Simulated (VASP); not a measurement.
# AlAg (P-6m2) in VASP: further runs

Runs on AlAg. Level: r2SCAN. Tasks: single point, relaxation of volume and atoms at fixed shape.

Everything below comes from runs of VASP 6.6.1. Logs are shortened: lines on timing, memory, paths and dates and some standing lists are left out, and cuts for length are marked.

**1. The cell of the first run**

It takes space group P-6m2 (No. 187, hexagonal). Conventional cell: a = 2.925 Å, b = 2.925 Å, c = 4.426 Å, α = 90.00°, β = 90.00°, γ = 120.00°. Within 3.7 Å of Al (site symmetry -6m2) lie 6 Ag at 2.78 Å and 6 Al at 2.93 Å. Within 3.7 Å of Ag (site symmetry -6m2) lie 6 Al at 2.78 Å and 6 Ag at 2.93 Å.

**2. Single point, r2SCAN**

Input file POSCAR:

```
AlAg
1.0
    2.9252419309      0.0000000029      0.0000000000
   -1.4626209680      2.5333338230      0.0000000000
    0.0000000000      0.0000000000      4.4258726230
Al Ag
1 1
Direct
    0.0000000000      0.0000000000      0.5000000000
    0.6666666667      0.3333333333      0.0000000000
```

Input file INCAR.step1:

```
SYSTEM = AlAg
PREC     = Accurate       ! precision mode
ENCUT    = 520            ! plane-wave cutoff, eV
ISMEAR   = -1             ! smearing method
SIGMA    = 0.05           ! smearing width, eV
LREAL    = .FALSE.        ! projectors in reciprocal space
LASPH    = .TRUE.         ! aspherical terms in the spheres
NELM     = 80             ! most SCF steps
NBANDS   = 14             ! bands
GGA      = PE             ! functional
ALGO     = Normal         ! electronic algorithm
EDIFF    = 1E-4           ! SCF threshold, eV
LWAVE    = .TRUE.         ! write WAVECAR
LCHARG   = .FALSE.        ! write CHGCAR
```

Input file INCAR.step2:

```
SYSTEM = AlAg
PREC     = Accurate       ! precision mode
ENCUT    = 520            ! plane-wave cutoff, eV
EDIFF    = 1E-6           ! SCF threshold, eV
ISMEAR   = -1             ! smearing method
SIGMA    = 0.05           ! smearing width, eV
LREAL    = .FALSE.        ! projectors in reciprocal space
LASPH    = .TRUE.         ! aspherical terms in the spheres
NELM     = 80             ! most SCF steps
ALGO     = Normal         ! electronic algorithm
ISIF     = 2              ! what is computed and relaxed
LWAVE    = .FALSE.        ! write WAVECAR
LCHARG   = .FALSE.        ! write CHGCAR
METAGGA  = R2SCAN         ! meta-GGA
LMIXTAU  = .TRUE.       
NBANDS   = 14             ! bands
ISTART   = 1
```

Input file KPOINTS:

```
regular mesh
0
G
  16 16 9
  0 0 0
```

Potentials or basis: VASP PAW PBE potentials, release 64 (Al, Ag).

Started as:

```sh
cat potpaw_PBE.64/Al/POTCAR potpaw_PBE.64/Ag/POTCAR > POTCAR
cp INCAR.step1 INCAR
mpirun -np 1 vasp_std > vasp.out
cp INCAR.step2 INCAR
mpirun -np 1 vasp_std > vasp.out
```

OUTCAR:

```text
SYSTEM = AlAg
   PREC = Accurate
   ENCUT = 520
   EDIFF = 1E-6
   ISMEAR = -1
   LREAL = .FALSE.
   LASPH = .TRUE.
   NELM = 80
   ISIF = 2
   METAGGA = R2SCAN
   ISTART = 1

 ion  position               nearest neighbor table
   1  0.000  0.000  0.500-   2 2.78   2 2.78   2 2.78   2 2.78   2 2.78   2 2.78
   2  0.667  0.333  0.000-   1 2.78   1 2.78   1 2.78   1 2.78   1 2.78   1 2.78

  LATTYP: Found a hexagonal cell.
 ALAT       =     2.9252419309
 C/A-ratio  =     1.5129937036

  Lattice vectors:

 A1 = (   2.9252419309,   0.0000000029,   0.0000000000)
 A2 = (  -1.4626209680,   2.5333338230,   0.0000000000)
 A3 = (   0.0000000000,   0.0000000000,   4.4258726230)

Analysis of symmetry for initial positions (statically):
=====================================================================
 Subroutine PRICEL returns:
 Original cell was already a primitive cell.

 Routine SETGRP: Setting up the symmetry group for a
 hexagonal supercell.

 Subroutine GETGRP returns: Found 12 space group operations
 (whereof 12 operations were pure point group operations)
 out of a pool of 24 trial point group operations.

The static configuration has the point symmetry D_3h.

Analysis of symmetry for dynamics (positions and initial velocities):
=====================================================================
 Subroutine PRICEL returns:
 Original cell was already a primitive cell.

 Routine SETGRP: Setting up the symmetry group for a
 hexagonal supercell.

 Subroutine GETGRP returns: Found 12 space group operations
 (whereof 12 operations were pure point group operations)
 out of a pool of 24 trial point group operations.

The dynamic configuration has the point symmetry D_3h.

 Subroutine INISYM returns: Found 12 space group operations
 (whereof 12 operations are pure point group operations),
 and found     1 'primitive' translations

----------------------------------------------------------------------------------------

                                     Primitive cell

  volume of cell :      32.7984

  direct lattice vectors                    reciprocal lattice vectors
     2.925241931  0.000000003  0.000000000     0.341852067  0.197368383  0.000000000
    -1.462620968  2.533333823  0.000000000    -0.000000000  0.394736766  0.000000000
     0.000000000  0.000000000  4.425872623     0.000000000  0.000000000  0.225944144

  length of vectors
     2.925241931  2.925241931  4.425872623     0.394736766  0.394736766  0.225944144

  position of ions in fractional coordinates (direct lattice)
     0.000000000  0.000000000  0.500000000
     0.666666667  0.333333333  0.000000000

  ion indices of the primitive-cell ions
   primitive index   ion index
                 1           1
                 2           2

----------------------------------------------------------------------------------------

 KPOINTS: regular mesh

Automatic generation of k-mesh.
 Grid dimensions read from file:
 generate k-points for:   16   16    9

 Generating k-lattice:

  Cartesian coordinates                     Fractional coordinates (reciprocal lattice)
     0.021365754  0.012335524  0.000000000     0.062500000  0.000000000  0.000000000
    -0.000000000  0.024671048  0.000000000     0.000000000  0.062500000  0.000000000
     0.000000000  0.000000000  0.025104905     0.000000000  0.000000000  0.111111111

  Length of vectors
     0.024671048  0.024671048  0.025104905

  Shift w.r.t. Gamma in fractional coordinates (k-lattice)
     0.000000000  0.000000000  0.000000000

 Subroutine IBZKPT returns following result:
 ===========================================

 Found    150 irreducible k-points:

 Following reciprocal coordinates:
            Coordinates               Weight
  0.000000  0.000000  0.000000      1.000000
  0.062500  0.000000  0.000000      6.000000
  0.125000  0.000000  0.000000      6.000000
  0.187500  0.000000  0.000000      6.000000
  0.250000  0.000000  0.000000      6.000000
  0.312500 -0.000000  0.000000      6.000000
[... 16 lines left out ...]
  0.187500  0.187500  0.000000      6.000000
  0.250000  0.187500  0.000000     12.000000
 [... further k-points ...]
   k-points           NKPTS =    150   k-points in BZ     NKDIM =    150   number of bands    NBANDS=     14
   number of dos      NEDOS =    301   number of ions     NIONS =      2
   total plane-waves  NPLWV =  20736
   dimension x,y,z NGX =    24 NGY =   24 NGZ =   36
   dimension x,y,z NGXF=    48 NGYF=   48 NGZF=   72
   ions per type =               1   1
   NGX,Y,Z   is equivalent  to a cutoff of  13.64, 13.64, 13.52 a.u.
   NGXF,Y,Z  is equivalent  to a cutoff of  27.28, 27.28, 27.04 a.u.
 SYSTEM =  AlAg
   PREC   = accura    normal or accurate (medium, high low for compatibility)
   ISTART =      1    job   : 0-new  1-cont  2-samecut
   ICHARG =      0    charge: 1-file 2-atom 10-const
   ISPIN  =      1    spin polarized calculation?
   LNONCOLLINEAR =      F non collinear calculations
   LSORBIT =      F    spin-orbit coupling
   LASPH  =      T    aspherical Exc in radial PAW
   ENCUT  =  520.0 eV  38.22 Ry    6.18 a.u.   5.44  5.44  8.23*2*pi/ulx,y,z
   NELM   =     80;   NELMIN=  2; NELMDL=  0     # of ELM steps
   EDIFF  = 0.1E-05   stopping-criterion for ELM
   LREAL  =      F    real-space projection
   EDIFFG = 0.1E-04   stopping-criterion for IOM
   NSW    =      0    number of steps for IOM
   IBRION =     -1    ionic relax: 0-MD 1-quasi-New 2-CG
   NFREE  =      0    steps in history (QN), initial steepest desc. (CG)
   ISIF   =      2    stress and relaxation
   ISYM   =      2    0-nonsym 1-usesym 2-fastsym
   POTIM  = 0.5000    time-step for ionic-motion
   TEBEG  =    0.0;   TEEND  =   0.0 temperature during run
   PSTRESS=    0.0 pullay stress
   NELECT =      14.0000    total number of electrons
   NUPDOWN=      -1.0000    fix difference up-down
   EMIN   =  10.00;   EMAX   =-10.00  energy-range for DOS
   EFERMI =   0.00;   METHOD = LEGACY
   ISMEAR =    -1;   SIGMA  =   0.05  broadening in eV -4-tet -1-fermi 0-gaus
   EFERMI_NEDOS =   21; number of points for ismear=-14 and -15
   IALGO  =     38    algorithm
   IMIX   =      4    mixing-type and parameters
     AMIX     =   0.40;   BMIX     =  1.00
     AMIX_MAG =   1.60;   BMIX_MAG =  1.00
  volume/ion in A,a.u.               =      16.40       110.67
  Fermi-wavevector in a.u.,A,eV,Ry     =   1.232631  2.329335 20.672413  1.519380
  Thomas-Fermi vector in A             =   2.367394
   LORBIT       =      0    0 simple, 1 ext, 2 COOP (PROOUT), +10 PAW based schemes
   METAGGA = R2SCAN    functional components
   LHFCALC =     F    Hartree Fock is set to
   AEXX    =    0.0000 exact exchange contribution
   IVDW    =     0    specifies the selected vdW correction
   LEPSILON=     F    determine dielectric tensor
   LRPA    =     F    only Hartree local field effects (RPA)
 non-spin polarized calculation
  energy-cutoff  :      520.00
  volume of cell :       32.80
 maximum number of plane-waves:       911
 NGX is ok and might be reduce to    24
   NGX = 11   NGY = 11   NGZ = 17

 number of electron      14.0000006 magnetization

 Free energy of the ion-electron system (eV)
  ---------------------------------------------------
  ext. energy  EPLUGINS =         0.00000000
  ---------------------------------------------------
  free energy    TOTEN  =       -28.14882431 eV

  energy without entropy =      -28.14596978  energy(sigma->0) =      -28.14739705

 E-fermi :   9.0627     XC(G=0): -12.2073

 val. band max:        9.0297159155   @ k =   0.3750   0.1250   0.4444
 cond. band min:       9.0875358719   @ k =   0.2500   0.0625   0.0000
 fundamental gap:      0.0578199564
 Fermi energy:         9.0626646555

 k-point     1 :       0.0000    0.0000    0.0000
  band No.  band energies     occupation
      1      -1.9647      2.00000
      2       1.8627      2.00000
      3       3.1085      2.00000
      4       3.1085      2.00000
      5       3.9221      2.00000
      6       3.9221      2.00000
      7       5.9990      2.00000
      8       9.4287      0.00132
      9      20.6885      0.00000
     10      20.6885      0.00000
     11      21.7458      0.00000
     12      21.7458      0.00000
     13      22.4512      0.00000
     14      25.6444      0.00000

 k-point     2 :       0.0625    0.0000    0.0000
  band No.  band energies     occupation
      1      -1.8678      2.00000
      2       1.9227      2.00000
      3       3.0746      2.00000
      4       3.1618      2.00000
      5       3.7574      2.00000
      6       3.9092      2.00000
      7       6.2444      2.00000
      8       9.4800      0.00047
      9      19.2060      0.00000
     10      19.8521      0.00000
     11      21.3747      0.00000
     12      22.7291      0.00000
     13      23.5611      0.00000
     14      25.3950      0.00000

 k-point     3 :       0.1250    0.0000    0.0000
  band No.  band energies     occupation
      1      -1.5803      2.00000
      2       2.0829      2.00000
      3       2.9946      2.00000
      4       3.3165      2.00000
      5       3.4054      2.00000
      6       3.8725      2.00000
      7       6.8379      2.00000
      8       9.6372      0.00002
      9      17.0006      0.00000
     10      18.7827      0.00000
     11      20.7302      0.00000
     12      23.6760      0.00000
     13      24.2368      0.00000
     14      24.7077      0.00000

 k-point     4 :       0.1875    0.0000    0.0000
  band No.  band energies     occupation
      1      -1.1127      2.00000
      2       2.2557      2.00000
      3       2.9591      2.00000
      4       3.0285      2.00000
      5       3.5566      2.00000
      6       3.8181      2.00000
      7       7.6163      2.00000
      8       9.9087      0.00000
      9      14.8123      0.00000
     10      17.8269      0.00000
     11      20.0576      0.00000
     12      21.8642      0.00000
     13      24.9438      0.00000
     14      25.7303      0.00000

 k-point     5 :       0.2500    0.0000    0.0000
  band No.  band energies     occupation
      1      -0.4866      2.00000
      2       2.2726      2.00000
      3       2.6918      2.00000
      4       3.1353      2.00000
      5       3.7546      2.00000
      6       3.8547      2.00000
      7       8.5114      1.99997
      8      10.2859      0.00000
      9      12.7786      0.00000
     10      17.0094      0.00000
     11      19.4365      0.00000
[... 276 lines left out ...]
 k-point    22 :       0.4375    0.1250    0.0000
  band No.  band energies     occupation
      1       1.8190      2.00000
      2       2.1524      2.00000
      3       2.4680      2.00000
      4       3.3939      2.00000
      5       3.8551      2.00000
      6       5.4841      2.00000
      7       7.0732      2.00000
      8      12.4234      0.00000
      9      12.4256      0.00000
     10      14.2313      0.00000
     11      15.1596      0.00000
     12      16.5178      0.00000
     13      20.9862      0.00000
     14      21.6289      0.00000

 k-point    23 :       0.1875    0.1875    0.0000
  band No.  band energies     occupation
      1       0.4409      2.00000
      2       2.4737      2.00000
      3       2.5412      2.00000
      4       2.8635      2.00000
      5       3.5214      2.00000
      6       4.5134      2.00000
      7       9.7763      0.00000
      8      10.8942      0.00000
      9      11.8976      0.00000
     10      12.9153      0.00000
     11      19.0403      0.00000
     12      21.2874      0.00000
     13      22.2071      0.00000
     14      22.5140      0.00000

 k-point    24 :       0.2500    0.1875    0.0000
  band No.  band energies     occupation
      1       1.1725      2.00000
      2       2.3609      2.00000
      3       2.4520      2.00000
      4       3.0790      2.00000
      5       3.3813      2.00000
      6       4.9082      2.00000
      7      10.1618      0.00000
      8      10.7800      0.00000
      9      11.2735      0.00000
     10      12.7100      0.00000
     11      17.8605      0.00000
     12      20.2506      0.00000
     13      20.3379      0.00000
     14      21.8398      0.00000

 [... further k-points ...]

------------------------ aborting loop because EDIFF is reached ----------------------------------------

  FORCE on cell =-STRESS in cart. coord.  units (eV):
  Direction    XX          YY          ZZ          XY          YZ          ZX
  --------------------------------------------------------------------------------------
  -------------------------------------------------------------------------------------
  Total       -0.0189837     -0.0189837     -0.0644994      0.0000000     -0.0000000      0.0000000
  in kB       -0.9273407     -0.9273407     -3.1507417      0.0000000     -0.0000000      0.0000000
  external PRESSURE =      -1.6684744 kB  Pullay stress =       0.0000000 kB

 VOLUME and BASIS-vectors are now :
 -----------------------------------------------------------------------------
  energy-cutoff  :      520.00
  volume of cell :       32.80
      direct lattice vectors                 reciprocal lattice vectors
     2.925241931  0.000000003  0.000000000     0.341852067  0.197368383  0.000000000
    -1.462620968  2.533333823  0.000000000    -0.000000000  0.394736766  0.000000000
     0.000000000  0.000000000  4.425872623     0.000000000  0.000000000  0.225944144

 POSITION                                       TOTAL-FORCE (eV/Angst)
 -----------------------------------------------------------------------------------
      0.00000      0.00000      2.21294         0.000000     -0.000000      0.000000
      1.46262      0.84444      0.00000        -0.000000      0.000000      0.000000
 -----------------------------------------------------------------------------------
    total drift:                               -0.000004      0.000002      0.000000

  FREE ENERGIE OF THE ION-ELECTRON SYSTEM (eV)
  ---------------------------------------------------
  free  energy   TOTEN  =       -28.1488243126 eV

  energy  without entropy=      -28.1459697794  energy(sigma->0) =      -28.14739705
```

Run time: 3 min. Hardware: 1 thread of Intel Xeon Platinum 8259CL at 2.50GHz (Skylake/Cascade Lake), shared host; peak memory 0.22 GiB.

What came out:

| Item | Value |
| --- | --- |
| Free energy | -28.1488 eV |
| Pressure | -0.2 GPa |
| Band gap on the k mesh | zero (band 7 reaches 10.16 eV, above the bottom of band 8 at 8.28 eV) |

Stress tensor (GPa, compression positive):
```
-0.09  0.00  0.00
 0.00 -0.09  0.00
 0.00  0.00 -0.32
```

Caveat: the PAW data sets were made with another functional, which shifts forces and pressure a little.

(Part 1 of 2 ends here.)
